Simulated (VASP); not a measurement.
# LaBi3 (Pm-3m) in VASP: further runs

The runs below take LaBi3 through single point, with r2SCAN.

All numbers are computed with VASP 6.6.1; they aren't measurements. Logs are shortened: lines on timing, memory, paths and dates and some standing lists are left out, and cuts for length are marked.

## 1. The cell of the first run

It takes space group Pm-3m (No. 221, cubic). Conventional cell: a = 5.012 Å, b = 5.012 Å, c = 5.012 Å, α = 90.00°, β = 90.00°, γ = 90.00°. La (site symmetry m-3m) has 12 Bi at 3.54 Å within 4.7 Å. Bi (site symmetry 4/mmm) has 4 La at 3.54 Å and 8 Bi at 3.54 Å within 4.7 Å.

## 2. Single point, r2SCAN

Input file POSCAR:

```
LaBi3
1.0
    5.0117570000      0.0000000000      0.0000000000
    0.0000000000      5.0117570000      0.0000000000
    0.0000000000      0.0000000000      5.0117570000
La Bi
1 3
Direct
    0.0000000000      0.0000000000      0.0000000000
    0.5000000000      0.0000000000      0.5000000000
    0.0000000000      0.5000000000      0.5000000000
    0.5000000000      0.5000000000      0.0000000000
```

Input file INCAR.step1:

```
SYSTEM = LaBi3
PREC = Accurate
ENCUT = 520
ISMEAR = 1
SIGMA = 0.3
LREAL = .False.
LASPH = .True.
NELM = 80
NBANDS = 36
GGA = PE
ALGO = Normal
EDIFF = 1E-4
LWAVE = .True.
LCHARG = .False.
```

Input file INCAR.step2:

```
SYSTEM = LaBi3
PREC = Accurate
ENCUT = 520
EDIFF = 1E-7
ISMEAR = 1
SIGMA = 0.3
LREAL = .False.
LASPH = .True.
NELM = 80
ALGO = Normal
ISIF = 2
LWAVE = .False.
LCHARG = .False.
METAGGA = R2SCAN
LMIXTAU = .True.
NBANDS = 36
ISTART = 1
```

Input file KPOINTS:

```
Automatic mesh
0
Gamma
  5 5 5
  0 0 0
```

Potentials or basis: VASP PAW PBE potentials, release 64 (La, Bi_d).

On the command line:

```sh
$ cat potpaw_PBE.64/La/POTCAR potpaw_PBE.64/Bi_d/POTCAR > POTCAR
$ cp INCAR.step1 INCAR
$ mpirun -np 1 vasp_std > vasp.out
$ cp INCAR.step2 INCAR
$ mpirun -np 1 vasp_std > vasp.out
```

OUTCAR:

```text
SYSTEM = LaBi3
   PREC = Accurate
   ENCUT = 520
   EDIFF = 1E-7
   ISMEAR = 1
   LREAL = .False.
   LASPH = .True.
   NELM = 80
   ISIF = 2
   METAGGA = R2SCAN
   ISTART = 1

 ion  position               nearest neighbor table
   1  0.000  0.000  0.000-   2 3.54   3 3.54   4 3.54   2 3.54   3 3.54   3 3.54   4 3.54   3 3.54
                             2 3.54   4 3.54   2 3.54   4 3.54
   2  0.500  0.000  0.500-   1 3.54   3 3.54   4 3.54   1 3.54   4 3.54   3 3.54   4 3.54   4 3.54
                             1 3.54   3 3.54   1 3.54   3 3.54
   3  0.000  0.500  0.500-   1 3.54   2 3.54   4 3.54   1 3.54   4 3.54   1 3.54   2 3.54   1 3.54
                             2 3.54   4 3.54   4 3.54   2 3.54
   4  0.500  0.500  0.000-   1 3.54   2 3.54   3 3.54   2 3.54   3 3.54   1 3.54   2 3.54   2 3.54
                             1 3.54   3 3.54   3 3.54   1 3.54

  LATTYP: Found a simple cubic cell.
 ALAT       =     5.0117570000

  Lattice vectors:

 A1 = (   5.0117570000,   0.0000000000,   0.0000000000)
 A2 = (   0.0000000000,   5.0117570000,   0.0000000000)
 A3 = (   0.0000000000,   0.0000000000,   5.0117570000)

Analysis of symmetry for initial positions (statically):
=====================================================================
 Subroutine PRICEL returns:
 Original cell was already a primitive cell.

 Routine SETGRP: Setting up the symmetry group for a
 simple cubic supercell.

 Subroutine GETGRP returns: Found 48 space group operations
 (whereof 48 operations were pure point group operations)
 out of a pool of 48 trial point group operations.

The static configuration has the point symmetry O_h .

Analysis of symmetry for dynamics (positions and initial velocities):
=====================================================================
 Subroutine PRICEL returns:
 Original cell was already a primitive cell.

 Routine SETGRP: Setting up the symmetry group for a
 simple cubic supercell.

 Subroutine GETGRP returns: Found 48 space group operations
 (whereof 48 operations were pure point group operations)
 out of a pool of 48 trial point group operations.

The dynamic configuration has the point symmetry O_h .

 Subroutine INISYM returns: Found 48 space group operations
[... 81 lines left out ...]
   LNONCOLLINEAR =      F non collinear calculations
   LSORBIT =      F    spin-orbit coupling
   LASPH  =      T    aspherical Exc in radial PAW
   ENCUT  =  520.0 eV  38.22 Ry    6.18 a.u.   9.32  9.32  9.32*2*pi/ulx,y,z
   NELM   =     80;   NELMIN=  2; NELMDL=  0     # of ELM steps
   EDIFF  = 0.1E-06   stopping-criterion for ELM
   LREAL  =      F    real-space projection
   EDIFFG = 0.1E-05   stopping-criterion for IOM
   NSW    =      0    number of steps for IOM
   IBRION =     -1    ionic relax: 0-MD 1-quasi-New 2-CG
   NFREE  =      0    steps in history (QN), initial steepest desc. (CG)
   ISIF   =      2    stress and relaxation
   ISYM   =      2    0-nonsym 1-usesym 2-fastsym
   POTIM  = 0.5000    time-step for ionic-motion
   TEBEG  =    0.0;   TEEND  =   0.0 temperature during run
   PSTRESS=    0.0 pullay stress
   NELECT =      56.0000    total number of electrons
   NUPDOWN=      -1.0000    fix difference up-down
   EMIN   =  10.00;   EMAX   =-10.00  energy-range for DOS
   EFERMI =   0.00;   METHOD = LEGACY
   ISMEAR =     1;   SIGMA  =   0.30  broadening in eV -4-tet -1-fermi 0-gaus
   EFERMI_NEDOS =   21; number of points for ismear=-14 and -15
   IALGO  =     38    algorithm
   IMIX   =      4    mixing-type and parameters
     AMIX     =   0.40;   BMIX     =  1.00
     AMIX_MAG =   1.60;   BMIX_MAG =  1.00
  volume/ion in A,a.u.               =      31.47       212.38
  Fermi-wavevector in a.u.,A,eV,Ry     =   1.249724  2.361636 21.249722  1.561810
  Thomas-Fermi vector in A             =   2.383751
   LORBIT       =      0    0 simple, 1 ext, 2 COOP (PROOUT), +10 PAW based schemes
   METAGGA = R2SCAN    functional components
   LHFCALC =     F    Hartree Fock is set to
   AEXX    =    0.0000 exact exchange contribution
   IVDW    =     0    specifies the selected vdW correction
   LEPSILON=     F    determine dielectric tensor
   LRPA    =     F    only Hartree local field effects (RPA)
 non-spin polarized calculation
 Methfessel and Paxton  Order N= 1 SIGMA  =   0.30
  energy-cutoff  :      520.00
  volume of cell :      125.88
 maximum number of plane-waves:      3407
 NGX is ok and might be reduce to    40
   NGX = 19   NGY = 19   NGZ = 19

 number of electron      56.0000021 magnetization

 Free energy of the ion-electron system (eV)
  ---------------------------------------------------
  ext. energy  EPLUGINS =         0.00000000
  ---------------------------------------------------
  free energy    TOTEN  =      -207.66184305 eV

  energy without entropy =     -207.64714445  energy(sigma->0) =     -207.65694352

 E-fermi :   8.3578     XC(G=0): -10.9702

 val. band max:        8.2269785481   @ k =   0.4000   0.0000   0.0000
 cond. band min:       8.3674151839   @ k =   0.4000   0.4000   0.2000
 fundamental gap:      0.1404366358
 Fermi energy:         8.3578319560

 k-point     1 :       0.0000    0.0000    0.0000
  band No.  band energies     occupation
      1     -26.1665      2.00000
      2     -15.1533      2.00000
      3     -15.1485      2.00000
      4     -15.1485      2.00000
      5     -15.1485      2.00000
      6     -15.0294      2.00000
[... 379 lines left out ...]
     35      10.4589     -0.00000
     36      10.7834     -0.00000

------------------------ aborting loop because EDIFF is reached ----------------------------------------

  FORCE on cell =-STRESS in cart. coord.  units (eV):
  Direction    XX          YY          ZZ          XY          YZ          ZX
  --------------------------------------------------------------------------------------
  -------------------------------------------------------------------------------------
  Total       -0.0879867     -0.0879867     -0.0879867     -0.0000000      0.0000000     -0.0000000
  in kB       -1.1198442     -1.1198442     -1.1198442     -0.0000000      0.0000000     -0.0000000
  external PRESSURE =      -1.1198442 kB  Pullay stress =       0.0000000 kB

 VOLUME and BASIS-vectors are now :
 -----------------------------------------------------------------------------
  energy-cutoff  :      520.00
  volume of cell :      125.88
      direct lattice vectors                 reciprocal lattice vectors
     5.011757000  0.000000000  0.000000000     0.199530823  0.000000000  0.000000000
     0.000000000  5.011757000  0.000000000     0.000000000  0.199530823  0.000000000
     0.000000000  0.000000000  5.011757000     0.000000000  0.000000000  0.199530823

 POSITION                                       TOTAL-FORCE (eV/Angst)
 -----------------------------------------------------------------------------------
      0.00000      0.00000      0.00000         0.000000      0.000000      0.000000
      2.50588      0.00000      2.50588         0.000000      0.000000      0.000000
      0.00000      2.50588      2.50588         0.000000      0.000000      0.000000
      2.50588      2.50588      0.00000         0.000000      0.000000      0.000000
 -----------------------------------------------------------------------------------
    total drift:                               -0.000000     -0.000000     -0.000000

  FREE ENERGIE OF THE ION-ELECTRON SYSTEM (eV)
  ---------------------------------------------------
  free  energy   TOTEN  =      -207.6618430483 eV

  energy  without entropy=     -207.6471444524  energy(sigma->0) =     -207.65694352
```

OUTCAR.step1:

```text
SYSTEM = LaBi3
   PREC = Accurate
   ENCUT = 520
   ISMEAR = 1
   LREAL = .False.
   LASPH = .True.
[... 606 lines left out ...]
      2.50588      0.00000      2.50588         0.000000      0.000000      0.000000
      0.00000      2.50588      2.50588         0.000000      0.000000      0.000000
      2.50588      2.50588      0.00000         0.000000      0.000000      0.000000
 -----------------------------------------------------------------------------------
    total drift:                               -0.000000     -0.000000     -0.000000

  FREE ENERGIE OF THE ION-ELECTRON SYSTEM (eV)
  ---------------------------------------------------
  free  energy   TOTEN  =       -18.8055885510 eV

  energy  without entropy=      -18.7960786765  energy(sigma->0) =      -18.80241859
```

It took 3.7 min on 1 thread of AMD EPYC 7R13 (Zen 3), shared host; peak memory 0.25 GiB.

What came out:

```yaml
Free_energy: -207.6618 eV
Pressure: -0.1 GPa
Band_gap_on_the_k_mesh: zero (band 28 reaches 9.39 eV, above the bottom of band 29 at 7.77 eV)
```

Levels at points of the mesh, in eV from the Fermi level:
| k point | band 25 | band 26 | band 27 | band 28 | band 29 | band 30 | band 31 | band 32 |
| --- | --- | --- | --- | --- | --- | --- | --- | --- |
| (0.00, 0.00, 0.00) | -3.69 | -0.23 | -0.23 | -0.23 | 1.04 | 1.04 | 1.39 | 1.39 |

Caveat: the PAW data sets were made with another functional, which shifts forces and pressure a little; spin-orbit coupling is left out, which moves the levels of the heavy elements.

## 3. Single point, r2SCAN

POSCAR is that of step 2.

Input file INCAR.step1:

```
SYSTEM = LaBi3
PREC = Accurate
ENCUT = 520
ISMEAR = 1
SIGMA = 0.2
LREAL = .FALSE.
LASPH = .TRUE.
NELM = 60
NBANDS = 36
GGA = PE
ALGO = Normal
EDIFF = 1E-4
LWAVE = .TRUE.
LCHARG = .FALSE.
```

Input file INCAR.step2:

```
SYSTEM = LaBi3
PREC = Accurate
ENCUT = 520
EDIFF = 1E-7
ISMEAR = 1
SIGMA = 0.2
LREAL = .FALSE.
LASPH = .TRUE.
NELM = 60
ALGO = Normal
ISIF = 2
LWAVE = .FALSE.
LCHARG = .FALSE.
METAGGA = R2SCAN
LMIXTAU = .TRUE.
NBANDS = 36
ISTART = 1
```

Input file KPOINTS:

```
regular mesh
0
G
  5 5 5
  0 0 0
```

Potentials or basis: VASP PAW PBE potentials, release 64 (La, Bi_d).

On the command line:

```sh
$ cat potpaw_PBE.64/La/POTCAR potpaw_PBE.64/Bi_d/POTCAR > POTCAR
$ cp INCAR.step1 INCAR
$ mpirun -np 1 vasp_std > vasp.out
$ cp INCAR.step2 INCAR
$ mpirun -np 1 vasp_std > vasp.out
```

Run time: 4.9 min. Hardware: 1 thread of AMD EPYC 7R13 (Zen 3), shared host; peak memory 0.25 GiB.

Results (log left out):

| Quantity | Value |
| --- | --- |
| Free energy | -207.6552 eV |
| Pressure | -0.1 GPa |
| Band gap on the k mesh | zero (band 28 reaches 9.38 eV, above the bottom of band 29 at 7.78 eV) |

Levels at points of the mesh, in eV from the Fermi level:
```csv
k point,band 24,band 25,band 26,band 27,band 28,band 29,band 30,band 31,band 32,band 33
"(0.00, 0.00, 0.00)",-3.70,-3.70,-0.24,-0.24,-0.24,1.03,1.03,1.38,1.38,1.38
```

Caveat: the PAW data sets were made with another functional, which shifts forces and pressure a little; spin-orbit coupling is left out, which moves the levels of the heavy elements.

## 4. Single point, r2SCAN

POSCAR is that of step 3.

Input file INCAR.step1:

```
SYSTEM = LaBi3
PREC = Accurate
ENCUT = 520
ISMEAR = 1
SIGMA = 0.1
LREAL = .False.
LASPH = .True.
NELM = 100
NBANDS = 36
GGA = PE
ALGO = Normal
EDIFF = 1E-4
LWAVE = .True.
LCHARG = .False.
```

Input file INCAR.step2:

```
SYSTEM = LaBi3
PREC = Accurate
ENCUT = 520
EDIFF = 1E-6
ISMEAR = 1
SIGMA = 0.1
LREAL = .False.
LASPH = .True.
NELM = 100
ALGO = Normal
ISIF = 2
LWAVE = .False.
LCHARG = .False.
METAGGA = R2SCAN
LMIXTAU = .True.
NBANDS = 36
ISTART = 1
```

Input file KPOINTS:

```
Automatic mesh
0
Gamma
  5 5 5
  0 0 0
```

Potentials or basis: VASP PAW PBE potentials, release 64 (La, Bi_d).

On the command line:

```sh
$ cat potpaw_PBE.64/La/POTCAR potpaw_PBE.64/Bi_d/POTCAR > POTCAR
$ cp INCAR.step1 INCAR
$ mpirun -np 1 vasp_std > vasp.out
$ cp INCAR.step2 INCAR
$ mpirun -np 1 vasp_std > vasp.out
```

OUTCAR:

```text
SYSTEM = LaBi3
   PREC = Accurate
   ENCUT = 520
   EDIFF = 1E-6
   ISMEAR = 1
   LREAL = .False.
   LASPH = .True.
   NELM = 100
   ISIF = 2
   METAGGA = R2SCAN
   ISTART = 1

 ion  position               nearest neighbor table
   1  0.000  0.000  0.000-   2 3.54   3 3.54   4 3.54   2 3.54   3 3.54   3 3.54   4 3.54   3 3.54
                             2 3.54   4 3.54   2 3.54   4 3.54
   2  0.500  0.000  0.500-   1 3.54   3 3.54   4 3.54   1 3.54   4 3.54   3 3.54   4 3.54   4 3.54
[... 579 lines left out ...]
  Direction    XX          YY          ZZ          XY          YZ          ZX
  --------------------------------------------------------------------------------------
  -------------------------------------------------------------------------------------
  Total       -0.0625061     -0.0625061     -0.0625061     -0.0000000     -0.0000000     -0.0000000
  in kB       -0.7955420     -0.7955420     -0.7955420     -0.0000000     -0.0000000     -0.0000000
  external PRESSURE =      -0.7955420 kB  Pullay stress =       0.0000000 kB

 VOLUME and BASIS-vectors are now :
 -----------------------------------------------------------------------------
  energy-cutoff  :      520.00
  volume of cell :      125.88
      direct lattice vectors                 reciprocal lattice vectors
     5.011757000  0.000000000  0.000000000     0.199530823  0.000000000  0.000000000
     0.000000000  5.011757000  0.000000000     0.000000000  0.199530823  0.000000000
     0.000000000  0.000000000  5.011757000     0.000000000  0.000000000  0.199530823

 POSITION                                       TOTAL-FORCE (eV/Angst)
 -----------------------------------------------------------------------------------
      0.00000      0.00000      0.00000         0.000000      0.000000      0.000000
      2.50588      0.00000      2.50588         0.000000      0.000000      0.000000
      0.00000      2.50588      2.50588         0.000000      0.000000      0.000000
      2.50588      2.50588      0.00000         0.000000      0.000000      0.000000
 -----------------------------------------------------------------------------------
    total drift:                               -0.000000     -0.000000     -0.000000

  FREE ENERGIE OF THE ION-ELECTRON SYSTEM (eV)
  ---------------------------------------------------
  free  energy   TOTEN  =      -207.6467435242 eV

  energy  without entropy=     -207.6368822911  energy(sigma->0) =     -207.64345645
```

Wall time 3.9 min (1 thread of AMD EPYC 7R13 (Zen 3), shared host); peak memory 0.25 GiB.

Results:

```
Free energy            : -207.6467 eV
Pressure               : -0.1 GPa
Band gap on the k mesh : zero (band 28 reaches 9.38 eV, above the bottom of band 29 at 7.78 eV)
```

Levels at points of the mesh, in eV from the Fermi level:
| k point | band 26 | band 27 | band 28 | band 29 | band 30 | band 31 |
| --- | --- | --- | --- | --- | --- | --- |
| (0.00, 0.00, 0.00) | -0.24 | -0.24 | -0.24 | 1.03 | 1.03 | 1.38 |

Caveat: the PAW data sets were made with another functional, which shifts forces and pressure a little; spin-orbit coupling is left out, which moves the levels of the heavy elements.

[end of part 1 of 2]
